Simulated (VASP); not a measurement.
# In2Bi (P6_3/mmc) in VASP: notebook

The runs below take In2Bi through single point, with PBEsol+D3(BJ), LDA, BLYP+D3(BJ).

Everything below comes from runs of VASP 6.6.1. Logs are shortened: lines on timing, memory, paths and dates and some standing lists are left out, and cuts for length are marked.

## 1. The cell of the first run

It takes space group P6_3/mmc (No. 194, hexagonal). Conventional cell: a = 5.408 Å, b = 5.408 Å, c = 6.275 Å, α = 90.00°, β = 90.00°, γ = 120.00°. Within 4.1 Å of In (site symmetry -3m) lie 8 In at 3.14 to 3.49 Å and 6 Bi at 3.49 Å. Within 4.1 Å of In (site symmetry -6m2) lie 5 Bi at 3.12 to 3.14 Å and 6 In at 3.49 Å. Within 4.1 Å of Bi (site symmetry -6m2) lie 11 In at 3.12 to 3.49 Å.

## 2. Single point, PBEsol+D3(BJ)

INCAR

```
  PREC = Accurate
  ENCUT = 520
  EDIFF = 1E-6
  ISMEAR = -1
  SIGMA = 0.1
  LREAL = False
  LASPH = True
  NELM = 100
  ALGO = Normal
  ISIF = 2
  LWAVE = False
  LCHARG = True
  GGA = PS
  IVDW = 12
  LELF = True
  LVHAR = True
  NBANDS = 50
```

KPOINTS

```
Automatic mesh
0
Gamma
  6 6 5
```

POSCAR

```
In2Bi
1.0
    5.4079411705      0.0000000000      0.0000000000
   -2.7039705852      4.6834144358      0.0000000000
    0.0000000000      0.0000000000      6.2752084304
In Bi
4 2
Direct
    0.0000000000      0.0000000000      0.0000000000
    0.0000000000      0.0000000000      0.5000000000
    0.3333333333      0.6666666667      0.7500000000
    0.6666666667      0.3333333333      0.2500000000
    0.3333333333      0.6666666667      0.2500000000
    0.6666666667      0.3333333333      0.7500000000
```

Potentials or basis: VASP PAW PBE potentials, release 64 (In_d, Bi_d).

The run is started by

```sh
$ cat potpaw_PBE.64/In_d/POTCAR potpaw_PBE.64/Bi_d/POTCAR > POTCAR
$ mpirun -np 1 vasp_std > vasp.out
```

OUTCAR:

```text
PREC = Accurate
   ENCUT = 520
   EDIFF = 1E-6
   ISMEAR = -1
   LREAL = False
   LASPH = True
   NELM = 100
   ISIF = 2
   GGA = PS
   IVDW = 12
 IVDW          = 12

 ion  position               nearest neighbor table
   1  0.000  0.000  0.000-   2 3.14   2 3.14   4 3.49   5 3.49   6 3.49   3 3.49   3 3.49   5 3.49
                             4 3.49   6 3.49   4 3.49   6 3.49   3 3.49   5 3.49
   2  0.000  0.000  0.500-   1 3.14   1 3.14   4 3.49   5 3.49   6 3.49   3 3.49   3 3.49   5 3.49
                             4 3.49   6 3.49   4 3.49   6 3.49   3 3.49   5 3.49
   3  0.333  0.667  0.750-   6 3.12   6 3.12   6 3.12   5 3.14   5 3.14   1 3.49   2 3.49   2 3.49
                             1 3.49   2 3.49   1 3.49
   4  0.667  0.333  0.250-   5 3.12   5 3.12   5 3.12   6 3.14   6 3.14   1 3.49   2 3.49   1 3.49
                             2 3.49   1 3.49   2 3.49
   5  0.333  0.667  0.250-   4 3.12   4 3.12   4 3.12   3 3.14   3 3.14   1 3.49   2 3.49   2 3.49
                             1 3.49   2 3.49   1 3.49
   6  0.667  0.333  0.750-   3 3.12   3 3.12   3 3.12   4 3.14   4 3.14   1 3.49   2 3.49   1 3.49
                             2 3.49   1 3.49   2 3.49

  LATTYP: Found a hexagonal cell.
 ALAT       =     5.4079411705
 C/A-ratio  =     1.1603692112

  Lattice vectors:

 A1 = (   5.4079411705,   0.0000000000,   0.0000000000)
 A2 = (  -2.7039705852,   4.6834144358,   0.0000000000)
 A3 = (   0.0000000000,   0.0000000000,   6.2752084304)

Analysis of symmetry for initial positions (statically):
=====================================================================
 Subroutine PRICEL returns:
 Original cell was already a primitive cell.

 Routine SETGRP: Setting up the symmetry group for a
 hexagonal supercell.

 Subroutine GETGRP returns: Found 24 space group operations
 (whereof 12 operations were pure point group operations)
 out of a pool of 24 trial point group operations.

The static configuration has the point symmetry D_3d.
 The point group associated with its full space group is D_6h.

Analysis of symmetry for dynamics (positions and initial velocities):
=====================================================================
 Subroutine PRICEL returns:
 Original cell was already a primitive cell.

 Routine SETGRP: Setting up the symmetry group for a
 hexagonal supercell.

 Subroutine GETGRP returns: Found 24 space group operations
 (whereof 12 operations were pure point group operations)
 out of a pool of 24 trial point group operations.

The dynamic configuration has the point symmetry D_3d.
 The point group associated with its full space group is D_6h.

 Subroutine INISYM returns: Found 24 space group operations
 (whereof 12 operations are pure point group operations),
 and found     1 'primitive' translations

----------------------------------------------------------------------------------------

                                     Primitive cell

  volume of cell :     158.9362

  direct lattice vectors                    reciprocal lattice vectors
     5.407941171  0.000000000  0.000000000     0.184913254  0.106759717  0.000000000
    -2.703970585  4.683414436  0.000000000     0.000000000  0.213519434  0.000000000
     0.000000000  0.000000000  6.275208430     0.000000000  0.000000000  0.159357257

  length of vectors
     5.407941171  5.407941170  6.275208430     0.213519434  0.213519434  0.159357257

  position of ions in fractional coordinates (direct lattice)
     0.000000000  0.000000000  0.000000000
     0.000000000  0.000000000  0.500000000
     0.333333333  0.666666667  0.750000000
     0.666666667  0.333333333  0.250000000
     0.333333333  0.666666667  0.250000000
     0.666666667  0.333333333  0.750000000

  ion indices of the primitive-cell ions
   primitive index   ion index
                 1           1
                 2           2
                 3           3
                 4           4
                 5           5
                 6           6

----------------------------------------------------------------------------------------

 KPOINTS: Automatic mesh

Automatic generation of k-mesh.
 Grid dimensions read from file:
 generate k-points for:    6    6    5

 Generating k-lattice:

  Cartesian coordinates                     Fractional coordinates (reciprocal lattice)
     0.030818876  0.017793286  0.000000000     0.166666667 -0.000000000  0.000000000
     0.000000000  0.035586572  0.000000000     0.000000000  0.166666667  0.000000000
     0.000000000  0.000000000  0.031871451     0.000000000  0.000000000  0.200000000

  Length of vectors
     0.035586572  0.035586572  0.031871451

  Shift w.r.t. Gamma in fractional coordinates (k-lattice)
     0.000000000  0.000000000  0.000000000

 Subroutine IBZKPT returns following result:
 ===========================================

 Found     21 irreducible k-points:

 Following reciprocal coordinates:
            Coordinates               Weight
  0.000000  0.000000  0.000000      1.000000
  0.166667  0.000000  0.000000      6.000000
  0.333333 -0.000000  0.000000      6.000000
  0.500000  0.000000  0.000000      3.000000
  0.166667  0.166667  0.000000      6.000000
  0.333333  0.166667  0.000000     12.000000
[... 13 lines left out ...]
  0.333333  0.166667  0.400000     24.000000
  0.333333  0.333333  0.400000      4.000000
   k-points           NKPTS =     21   k-points in BZ     NKDIM =     21   number of bands    NBANDS=     50
   number of dos      NEDOS =    301   number of ions     NIONS =      6
   total plane-waves  NPLWV =  76800
   dimension x,y,z NGX =    40 NGY =   40 NGZ =   48
   dimension x,y,z NGXF=    80 NGYF=   80 NGZF=   96
   ions per type =               4   2
   NGX,Y,Z   is equivalent  to a cutoff of  12.30, 12.30, 12.72 a.u.
   NGXF,Y,Z  is equivalent  to a cutoff of  24.59, 24.59, 25.43 a.u.
 SYSTEM =  unknown system
   PREC   = accura    normal or accurate (medium, high low for compatibility)
   ISTART =      0    job   : 0-new  1-cont  2-samecut
   ICHARG =      2    charge: 1-file 2-atom 10-const
   ISPIN  =      1    spin polarized calculation?
   LNONCOLLINEAR =      F non collinear calculations
   LSORBIT =      F    spin-orbit coupling
   LASPH  =      T    aspherical Exc in radial PAW
   ENCUT  =  520.0 eV  38.22 Ry    6.18 a.u.  10.06 10.06 11.67*2*pi/ulx,y,z
   NELM   =    100;   NELMIN=  2; NELMDL= -5     # of ELM steps
   EDIFF  = 0.1E-05   stopping-criterion for ELM
   LREAL  =      F    real-space projection
   EDIFFG = 0.1E-04   stopping-criterion for IOM
   NSW    =      0    number of steps for IOM
   IBRION =     -1    ionic relax: 0-MD 1-quasi-New 2-CG
   NFREE  =      0    steps in history (QN), initial steepest desc. (CG)
   ISIF   =      2    stress and relaxation
   ISYM   =      2    0-nonsym 1-usesym 2-fastsym
   POTIM  = 0.5000    time-step for ionic-motion
   TEBEG  =    0.0;   TEEND  =   0.0 temperature during run
   PSTRESS=    0.0 pullay stress
   NELECT =      82.0000    total number of electrons
   NUPDOWN=      -1.0000    fix difference up-down
   EMIN   =  10.00;   EMAX   =-10.00  energy-range for DOS
   EFERMI =   0.00;   METHOD = LEGACY
   ISMEAR =    -1;   SIGMA  =   0.10  broadening in eV -4-tet -1-fermi 0-gaus
   EFERMI_NEDOS =   21; number of points for ismear=-14 and -15
   IALGO  =     38    algorithm
   IMIX   =      4    mixing-type and parameters
     AMIX     =   0.40;   BMIX     =  1.00
     AMIX_MAG =   1.60;   BMIX_MAG =  1.00
  volume/ion in A,a.u.               =      26.49       178.76
  Fermi-wavevector in a.u.,A,eV,Ry     =   1.313022  2.481251 23.456795  1.724026
  Thomas-Fermi vector in A             =   2.443373
   LORBIT       =      0    0 simple, 1 ext, 2 COOP (PROOUT), +10 PAW based schemes
   GGA     = PS    functional components
   LHFCALC =     F    Hartree Fock is set to
   AEXX    =    0.0000 exact exchange contribution
   IVDW    =    12    specifies the selected vdW correction
   LEPSILON=     F    determine dielectric tensor
   LRPA    =     F    only Hartree local field effects (RPA)
 non-spin polarized calculation
  energy-cutoff  :      520.00
  volume of cell :      158.94
 maximum number of plane-waves:      4308
   NGX = 21   NGY = 21   NGZ = 23

 number of electron      82.0000002 magnetization

 Free energy of the ion-electron system (eV)
  ---------------------------------------------------
  ext. energy  EPLUGINS =         0.00000000
  ---------------------------------------------------
  free energy    TOTEN  =       -20.42740543 eV

  energy without entropy =      -20.30419062  energy(sigma->0) =      -20.36579803

 E-fermi :   8.0120     XC(G=0): -10.6339

 val. band max:        8.0091307029   @ k =   0.1667   0.0000   0.2000
 cond. band min:       8.0181808960   @ k =   0.0000   0.0000   0.4000
 fundamental gap:      0.0090501931
 Fermi energy:         8.0120138266

 k-point     1 :       0.0000    0.0000    0.0000
  band No.  band energies     occupation
      1     -14.6329      2.00000
      2     -14.6292      2.00000
      3     -14.6292      2.00000
      4     -14.6286      2.00000
      5     -14.6286      2.00000
      6     -14.6283      2.00000
[... 42 lines left out ...]
     49      10.8080      0.00000
     50      12.7593      0.00000

 k-point     2 :       0.1667    0.0000    0.0000
  band No.  band energies     occupation
      1     -14.6335      2.00000
      2     -14.6302      2.00000
      3     -14.6297      2.00000
      4     -14.6284      2.00000
      5     -14.6279      2.00000
      6     -14.6271      2.00000
[... 42 lines left out ...]
     49      12.0488      0.00000
     50      13.0416      0.00000

 k-point     3 :       0.3333   -0.0000    0.0000
  band No.  band energies     occupation
      1     -14.6346      2.00000
      2     -14.6311      2.00000
      3     -14.6301      2.00000
      4     -14.6278      2.00000
      5     -14.6270      2.00000
      6     -14.6261      2.00000
[... 943 lines left out ...]
     49      12.4430      0.00000
     50      12.6418      0.00000

 k-point    21 :       0.3333    0.3333    0.4000
  band No.  band energies     occupation
      1     -14.6310      2.00000
      2     -14.6295      2.00000
      3     -14.6295      2.00000
      4     -14.6291      2.00000
      5     -14.6260      2.00000
      6     -14.6260      2.00000
[... 42 lines left out ...]
     49      13.6262      0.00000
     50      13.8013      0.00000

------------------------ aborting loop because EDIFF is reached ----------------------------------------

 Edisp (eV)   -2.60482

 E8    (eV) :    -1.8777

  FORCE on cell =-STRESS in cart. coord.  units (eV):
  Direction    XX          YY          ZZ          XY          YZ          ZX
  --------------------------------------------------------------------------------------
  -------------------------------------------------------------------------------------
  Total      -0.09096    -0.09096    -0.07952    -0.00000     0.00000     0.00000
  in kB      -0.91698    -0.91698    -0.80163    -0.00000     0.00000     0.00000
  external pressure =       -0.88 kB  Pullay stress =        0.00 kB

 VOLUME and BASIS-vectors are now :
 -----------------------------------------------------------------------------
  energy-cutoff  :      520.00
  volume of cell :      158.94
      direct lattice vectors                 reciprocal lattice vectors
     5.407941171  0.000000000  0.000000000     0.184913254  0.106759717  0.000000000
    -2.703970585  4.683414436  0.000000000     0.000000000  0.213519434  0.000000000
     0.000000000  0.000000000  6.275208430     0.000000000  0.000000000  0.159357257

 POSITION                                       TOTAL-FORCE (eV/Angst)
 -----------------------------------------------------------------------------------
      0.00000      0.00000      0.00000        -0.000000      0.000000      0.000000
      0.00000      0.00000      3.13760        -0.000000      0.000000      0.000000
     -0.00000      3.12228      4.70641         0.000000     -0.000000      0.000000
      2.70397      1.56114      1.56880        -0.000000      0.000000      0.000000
     -0.00000      3.12228      1.56880        -0.000000      0.000000      0.000000
      2.70397      1.56114      4.70641        -0.000000      0.000000      0.000000
 -----------------------------------------------------------------------------------
    total drift:                               -0.000000      0.000000     -0.000000

  FREE ENERGIE OF THE ION-ELECTRON SYSTEM (eV)
  ---------------------------------------------------
  free  energy   TOTEN  =       -23.0322289426 eV

  energy  without entropy=      -22.9090141280  energy(sigma->0) =      -22.97062154
```

Run time: 3.5 min. Hardware: 1 thread of Intel Xeon 8259CL, shared host; peak memory 0.34 GiB.

What came out:

* Free energy: -23.0322 eV
* Pressure: -0.1 GPa
* Band gap on the k mesh: zero (bands 41 and 42 overlap by 2.06 eV)
* Dispersion energy per atom: -0.434 eV

Caveat: the PAW data sets were made with another functional, which shifts forces and pressure a little; spin-orbit coupling is left out, which moves the levels of the heavy elements.

## 3. Single point, LDA

This run uses another cell than the first one, of 27.03 Å³/atom.

INCAR

```
SYSTEM = In2Bi
  PREC = Accurate
  ENCUT = 520
  EDIFF = 1E-6
  ISMEAR = -1
  SIGMA = 0.1
  LREAL = .FALSE.
  LASPH = .TRUE.
  NELM = 60
  ALGO = Normal
  ISIF = 2
  LWAVE = .FALSE.
  LCHARG = .TRUE.
  LELF = .TRUE.
  LVHAR = .TRUE.
  NBANDS = 50
```

KPOINTS

```
regular mesh
0
G
  6 6 5
  0 0 0
```

POSCAR: that of step 2 with these lines changed.

```diff
@@ -2,5 +2,5 @@
 1.0
-    5.4079411705      0.0000000000      0.0000000000
-   -2.7039705852      4.6834144358      0.0000000000
-    0.0000000000      0.0000000000      6.2752084304
+    5.4538706637      0.0000000000      0.0000000000
+   -2.7269353318      4.7231905437      0.0000000000
+    0.0000000000      0.0000000000      6.2967896753
 In Bi
```

Potentials or basis: VASP PAW LDA potentials, release 64 (In_d, Bi_d).

The run is started by

```sh
$ cat potpaw_LDA.64/In_d/POTCAR potpaw_LDA.64/Bi_d/POTCAR > POTCAR
$ mpirun -np 1 vasp_std > vasp.out
```

It took 3.8 min on 1 thread of Intel Xeon 8259CL, shared host; peak memory 0.3 GiB.

The run converged. Its results:

```
Free energy            : -21.9151 eV
Pressure               : 0.0 GPa
Band gap on the k mesh : zero (bands 41 and 42 overlap by 2.08 eV)
```

Levels at points of the mesh, in eV from the Fermi level:
| k point | band 38 | band 39 | band 40 | band 41 | band 42 | band 43 | band 44 | band 45 |
| --- | --- | --- | --- | --- | --- | --- | --- | --- |
| (0.00, 0.00, 0.00) | -1.89 | -1.89 | -1.88 | -0.79 | 0.00 | 0.00 | 0.06 | 0.23 |
| (0.50, 0.00, 0.00) | -3.61 | -1.76 | -1.32 | -1.22 | 1.43 | 1.61 | 1.89 | 3.40 |

Caveat: spin-orbit coupling is left out, which moves the levels of the heavy elements.

(Part 1 of 2 ends here.)

The gap in the log of VASP goes by the Fermi energy; the results here count the filled bands.